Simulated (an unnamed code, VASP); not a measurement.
# Two plane-wave programs on Ta3Cu

```xyz
4
Lattice="-2.0065 2.0065 4.2082 2.0065 -2.0065 4.2082 2.0065 2.0065 -4.2082" Properties=species:S:1:pos:R:3 pbc="T T T"
Ta   -0.0330    0.0001    4.2235
Ta    1.9942    0.0045    2.1281
Ta    0.0101    1.9841    2.0679
Cu   -0.0142   -0.0111    0.0186
```

Change from the starting cell: atoms moved at random, drawn with an rms of 0.05 Å.

Alike in both runs: task single point; functional PBE; k mesh 9 × 9 × 9; occupations fermi-dirac, width 0.05 eV; no spin polarisation.

|  | VASP | unnamed code |
| --- | --- | --- |
| version | VASP 6.6.1 | unnamed code |
| potentials or method | VASP PAW PBE potentials, release 64 (Ta_pv, Cu) | unnamed-code PAW |
| plane-wave cutoff (eV) | 520 | 420 |
| valence electrons in the cell | 44 | 58 |

The unnamed code gave:

```
gap on the k mesh at the Fermi level (eV)       : none
pressure (GPa)                                  : 0.6
largest component of the traceless stress (GPa) : 0.50
rms of the force components (eV/Å)              : 0.250
```

Question: What did VASP give for the same quantities?

Answer: gap on the k mesh at the Fermi level (eV): none; pressure (GPa): 0.9; largest component of the traceless stress (GPa): 0.56; rms of the force components (eV/Å): 0.248.

Atom by atom the forces differ by 0.002 eV/Å (rms over components). A gap of «none» marks a metal or a gap that the smearing closes. With one functional, cell and mesh, what is left measures potentials, basis and numerics. The two sets of potentials don't hold the same shells in valence.

Spin-orbit coupling is left out, which matters for the levels of Ta.

Cost of the runs:

|  | VASP | unnamed code |
| --- | --- | --- |
| wall time | not given | 65 s |
| run on | 1 core | 2 threads |
| processor | Intel Xeon Platinum 8559C (Emerald Rapids) | Arm Neoverse N1 |
| launch command | `mpirun -np 1 vasp_std > vasp.out` | `dft run input.yaml --threads 2 --pin off --max-ram 5120MiB --backend cpu --events-out ev --progress --plain --runs-dir out` |

Each time is that of a single run on a host shared with other jobs, which can slow it. A run may also have computed things that aren't shown. The unnamed code was a development build.
